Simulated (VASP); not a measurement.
# CdPd (P4/mmm) in VASP: a series of runs

CdPd is run at these levels: PBEsol; tasks: single point, relaxation of cell and atoms.

Everything below comes from runs of VASP 6.6.1. Logs are shortened: lines on timing, memory, paths and dates and some standing lists are left out, and cuts for length are marked.

## 1. The cell of the first run

It takes space group P4/mmm (No. 123, tetragonal). The conventional cell has a = 2.997 Å, b = 2.997 Å, c = 3.667 Å, α = 90.00°, β = 90.00°, γ = 90.00°. Within 3.7 Å of Cd (site symmetry 4/mmm) lie 8 Pd at 2.80 Å and 6 Cd at 3.00 to 3.67 Å. Within 3.7 Å of Pd (site symmetry 4/mmm) lie 8 Cd at 2.80 Å and 6 Pd at 3.00 to 3.67 Å.

## 2. Single point, PBEsol

The input, INCAR:

```
SYSTEM = CdPd
ALGO = Normal ; EDIFF = 1E-6
ENCUT = 520 ; GGA = PS
ISIF = 2 ; ISMEAR = -1
LASPH = .TRUE. ; LCHARG = .FALSE.
LREAL = .FALSE. ; LWAVE = .FALSE.
NBANDS = 18 ; NELM = 80
PREC = Accurate ; SIGMA = 0.05
```

The input, KPOINTS:

```
k-points
0
G
  13 13 11
  0 0 0
```

The input, POSCAR:

```
CdPd
1.0
    2.9973591692      0.0000000000      0.0000000000
    0.0000000000      2.9973591692      0.0000000000
    0.0000000000      0.0000000000      3.6669382108
Cd Pd
1 1
Direct
    0.0000000000      0.0000000000      0.0000000000
    0.5000000000      0.5000000000      0.5000000000
```

Potentials or basis: VASP PAW PBE potentials, release 64 (Cd, Pd).

Launch:

```
cat potpaw_PBE.64/Cd/POTCAR potpaw_PBE.64/Pd/POTCAR > POTCAR
mpirun -np 1 vasp_std > vasp.out
```

OUTCAR:

```text
SYSTEM = CdPd
   EDIFF = 1E-6
   ENCUT = 520
   GGA = PS
   ISIF = 2
   ISMEAR = -1
   LASPH = .TRUE.
   LREAL = .FALSE.
   NELM = 80
   PREC = Accurate

 ion  position               nearest neighbor table
   1  0.000  0.000  0.000-   2 2.80   2 2.80   2 2.80   2 2.80   2 2.80   2 2.80   2 2.80   2 2.80

   2  0.500  0.500  0.500-   1 2.80   1 2.80   1 2.80   1 2.80   1 2.80   1 2.80   1 2.80   1 2.80

  LATTYP: Found a simple tetragonal cell.
 ALAT       =     2.9973591692
 C/A-ratio  =     1.2233896586

  Lattice vectors:

 A1 = (   2.9973591692,   0.0000000000,   0.0000000000)
 A2 = (   0.0000000000,   2.9973591692,   0.0000000000)
 A3 = (   0.0000000000,   0.0000000000,   3.6669382108)

Analysis of symmetry for initial positions (statically):
=====================================================================
 Subroutine PRICEL returns:
 Original cell was already a primitive cell.

 Routine SETGRP: Setting up the symmetry group for a
 simple tetragonal supercell.

 Subroutine GETGRP returns: Found 16 space group operations
 (whereof 16 operations were pure point group operations)
 out of a pool of 16 trial point group operations.

The static configuration has the point symmetry D_4h.

Analysis of symmetry for dynamics (positions and initial velocities):
=====================================================================
 Subroutine PRICEL returns:
 Original cell was already a primitive cell.

 Routine SETGRP: Setting up the symmetry group for a
 simple tetragonal supercell.

 Subroutine GETGRP returns: Found 16 space group operations
 (whereof 16 operations were pure point group operations)
 out of a pool of 16 trial point group operations.

The dynamic configuration has the point symmetry D_4h.

 Subroutine INISYM returns: Found 16 space group operations
 (whereof 16 operations are pure point group operations),
 and found     1 'primitive' translations

----------------------------------------------------------------------------------------

                                     Primitive cell

  volume of cell :      32.9444

  direct lattice vectors                    reciprocal lattice vectors
     2.997359169  0.000000000  0.000000000     0.333627018  0.000000000  0.000000000
     0.000000000  2.997359169  0.000000000     0.000000000  0.333627018  0.000000000
     0.000000000  0.000000000  3.666938211     0.000000000  0.000000000  0.272707077

[... 80 lines left out ...]
   LASPH  =      T    aspherical Exc in radial PAW
   ENCUT  =  520.0 eV  38.22 Ry    6.18 a.u.   5.57  5.57  6.82*2*pi/ulx,y,z
   NELM   =     80;   NELMIN=  2; NELMDL= -5     # of ELM steps
   EDIFF  = 0.1E-05   stopping-criterion for ELM
   LREAL  =      F    real-space projection
   EDIFFG = 0.1E-04   stopping-criterion for IOM
   NSW    =      0    number of steps for IOM
   IBRION =     -1    ionic relax: 0-MD 1-quasi-New 2-CG
   NFREE  =      0    steps in history (QN), initial steepest desc. (CG)
   ISIF   =      2    stress and relaxation
   ISYM   =      2    0-nonsym 1-usesym 2-fastsym
   POTIM  = 0.5000    time-step for ionic-motion
   TEBEG  =    0.0;   TEEND  =   0.0 temperature during run
   PSTRESS=    0.0 pullay stress
   NELECT =      22.0000    total number of electrons
   NUPDOWN=      -1.0000    fix difference up-down
   EMIN   =  10.00;   EMAX   =-10.00  energy-range for DOS
   EFERMI =   0.00;   METHOD = LEGACY
   ISMEAR =    -1;   SIGMA  =   0.05  broadening in eV -4-tet -1-fermi 0-gaus
   EFERMI_NEDOS =   21; number of points for ismear=-14 and -15
   IALGO  =     38    algorithm
   IMIX   =      4    mixing-type and parameters
     AMIX     =   0.40;   BMIX     =  1.00
     AMIX_MAG =   1.60;   BMIX_MAG =  1.00
  volume/ion in A,a.u.               =      16.47       111.16
  Fermi-wavevector in a.u.,A,eV,Ry     =   1.430942  2.704088 27.859218  2.047595
  Thomas-Fermi vector in A             =   2.550732
   LORBIT       =      0    0 simple, 1 ext, 2 COOP (PROOUT), +10 PAW based schemes
   GGA     = PS    functional components
   LHFCALC =     F    Hartree Fock is set to
   AEXX    =    0.0000 exact exchange contribution
   IVDW    =     0    specifies the selected vdW correction
   LEPSILON=     F    determine dielectric tensor
   LRPA    =     F    only Hartree local field effects (RPA)
 non-spin polarized calculation
  energy-cutoff  :      520.00
  volume of cell :       32.94
 maximum number of plane-waves:       910
 NGX is ok and might be reduce to    24
   NGX = 11   NGY = 11   NGZ = 13

 number of electron      22.0000007 magnetization

 Free energy of the ion-electron system (eV)
  ---------------------------------------------------
  ext. energy  EPLUGINS =         0.00000000
  ---------------------------------------------------
  free energy    TOTEN  =        -7.99210216 eV

  energy without entropy =       -7.98920280  energy(sigma->0) =       -7.99065248

 E-fermi :   6.3366     XC(G=0): -12.6976

 val. band max:        6.2543169557   @ k =   0.2308   0.0769   0.3636
 cond. band min:       6.3824181277   @ k =   0.0769   0.0769   0.2727
 fundamental gap:      0.1281011720
 Fermi energy:         6.3366283098

 k-point     1 :       0.0000    0.0000    0.0000
  band No.  band energies     occupation
      1      -3.0980      2.00000
      2      -2.9360      2.00000
      3      -2.3770      2.00000
      4      -1.9856      2.00000
      5      -1.9856      2.00000
      6      -1.7134      2.00000
[... 481 lines left out ...]
      5      -1.7779      2.00000
      6       1.7135      2.00000
[... 10 lines left out ...]
     17      18.9709      0.00000
     18      19.3474      0.00000

 [... further k-points ...]

------------------------ aborting loop because EDIFF is reached ----------------------------------------

  FORCE on cell =-STRESS in cart. coord.  units (eV):
  Direction    XX          YY          ZZ          XY          YZ          ZX
  --------------------------------------------------------------------------------------
  -------------------------------------------------------------------------------------
  Total        0.1718871      0.1718871      0.2122649      0.0000000     -0.0000000     -0.0000000
  in kB        8.3593561      8.3593561     10.3230422      0.0000000     -0.0000000     -0.0000000
  external PRESSURE =       9.0139181 kB  Pullay stress =       0.0000000 kB

 VOLUME and BASIS-vectors are now :
 -----------------------------------------------------------------------------
  energy-cutoff  :      520.00
  volume of cell :       32.94
      direct lattice vectors                 reciprocal lattice vectors
     2.997359169  0.000000000  0.000000000     0.333627018  0.000000000  0.000000000
     0.000000000  2.997359169  0.000000000     0.000000000  0.333627018  0.000000000
     0.000000000  0.000000000  3.666938211     0.000000000  0.000000000  0.272707077

 POSITION                                       TOTAL-FORCE (eV/Angst)
 -----------------------------------------------------------------------------------
      0.00000      0.00000      0.00000         0.000000      0.000000      0.000000
      1.49868      1.49868      1.83347         0.000000      0.000000      0.000000
 -----------------------------------------------------------------------------------
    total drift:                                0.000000      0.000000     -0.000000

  FREE ENERGIE OF THE ION-ELECTRON SYSTEM (eV)
  ---------------------------------------------------
  free  energy   TOTEN  =        -7.9921021589 eV

  energy  without entropy=       -7.9892028027  energy(sigma->0) =       -7.99065248
```

stdout:

```text
POSCAR found type information on POSCAR CdPd
 POSCAR found :  2 types and       2 ions
 scaLAPACK will be used
 -----------------------------------------------------------------------------
|                                                                             |
|                                                                             |
|     You enforced a specific xc type in the INCAR file but a different       |
|     I HOPE YOU KNOW WHAT YOU ARE DOING!                                     |
|                                                                             |
 -----------------------------------------------------------------------------

 LDA part: xc-table for (Slater+PW92), standard interpolation
 POSCAR, INCAR and KPOINTS ok, starting setup
 FFT: planning ... GRIDC
 FFT: planning ... GRID_SOFT
 FFT: planning ... GRID
 WAVECAR not read
 entering main loop
```

It took 83 s on 1 thread of Intel Xeon Platinum 8259CL at 2.50GHz (Skylake/Cascade Lake), shared host; peak memory 0.22 GiB.

What came out:

```yaml
Free_energy: -7.9921 eV
Pressure: 0.9 GPa
Band_gap_on_the_k_mesh: zero (bands 11 and 12 overlap by 5.28 eV)
```

Stress tensor (GPa, compression positive):
```
0.84 0.00 0.00
0.00 0.84 0.00
0.00 0.00 1.03
```

Caveat: the PAW data sets were made with another functional, which shifts forces and pressure a little.

## 3. Relaxation of cell and atoms, PBEsol

This run uses another cell than the first one, of 17.04 Å³/atom.

The input, INCAR:

```
SYSTEM = CdPd
PREC     = Accurate       ! precision mode
ENCUT    = 600            ! plane-wave cutoff, eV
EDIFF    = 1E-7           ! SCF threshold, eV
ISMEAR   = -1             ! smearing method
SIGMA    = 0.05           ! smearing width, eV
LREAL    = .False.        ! projectors in reciprocal space
LASPH    = .True.         ! aspherical terms in the spheres
NELM     = 100            ! most SCF steps
ALGO     = Normal         ! electronic algorithm
ISIF     = 3              ! what is computed and relaxed
LWAVE    = .False.        ! write WAVECAR
LCHARG   = .False.        ! write CHGCAR
GGA      = PS             ! functional
IBRION   = 2              ! ionic algorithm
NSW      = 80             ! ionic steps
EDIFFG   = -0.01          ! ionic threshold
```

The input, KPOINTS:

```
regular mesh
0
Gamma
  13 13 11
  0 0 0
```

The input, POSCAR:

```
CdPd
1.0
    3.0372618000      0.0000000000      0.0000000000
    0.0000000000      3.0372618000      0.0000000000
    0.0000000000      0.0000000000      3.6934944000
Cd Pd
1 1
Direct
    0.0000000000      0.0000000000      0.0000000000
    0.5000000000      0.5000000000      0.5000000000
```

Potentials or basis: VASP PAW PBE potentials, release 64 (Cd, Pd).

Launch:

```
cat potpaw_PBE.64/Cd/POTCAR potpaw_PBE.64/Pd/POTCAR > POTCAR
mpirun -np 1 vasp_std > vasp.out
```

Run time: 5.3 min. Hardware: 1 thread of Intel Xeon Platinum 8259CL at 2.50GHz (Skylake/Cascade Lake), shared host; peak memory 0.25 GiB.

It converged, with:

```
Free energy                           : -7.9938 eV
Relaxed volume                        : 16.56 Å³/atom
Relaxed cell                          : a = 2.999 Å, b = 2.999 Å, c = 3.682 Å, α = 90.00°, β = 90.00°, γ = 90.00°
Space group after relaxing (to 0.1 Å) : P4/mmm (No. 123)
Energy gained by relaxing             : 5.5 meV/atom
Ionic steps                           : 7
Pressure after relaxing               : 0.1 GPa
Band gap on the k mesh                : zero (bands 11 and 12 overlap by 5.26 eV)
```

Step by step:
```
step  energy change (eV)  largest force (eV/Å)  pressure (GPa)  volume (Å³)
   1              0.0000                0.0000           -3.57        34.07
   2              0.0006                0.0000            4.15        32.23
   3             -0.0108                0.0000            0.00        33.14
   4             -0.0108                0.0000            0.07        33.12
   5             -0.0109                0.0000            0.07        33.12
   6             -0.0110                0.0000            0.08        33.12
   7             -0.0110                0.0000            0.08        33.12
```

Final structure:
```cif
data_structure
_symmetry_space_group_name_H-M 'P 1'
_symmetry_Int_Tables_number 1
_cell_length_a 2.9993
_cell_length_b 2.9993
_cell_length_c 3.6815
_cell_angle_alpha 90.000
_cell_angle_beta 90.000
_cell_angle_gamma 90.000
_cell_volume 33.12
loop_
_atom_site_label
_atom_site_type_symbol
_atom_site_fract_x
_atom_site_fract_y
_atom_site_fract_z
_atom_site_occupancy
Cd1 Cd 0.00000 0.00000 0.00000 1
Pd1 Pd 0.50000 0.50000 0.50000 1
```

Levels at points of the mesh, in eV from the Fermi level:
| k point | band 8 | band 9 | band 10 | band 11 | band 12 | band 13 | band 14 | band 15 |
| --- | --- | --- | --- | --- | --- | --- | --- | --- |
| (0.00, 0.00, 0.00) | -3.16 | -1.69 | -1.69 | -1.37 | 2.76 | 8.46 | 8.46 | 8.91 |

Caveat: the PAW data sets were made with another functional, which shifts forces and pressure a little.

The gap in the log of VASP goes by the Fermi energy; the results here count the filled bands.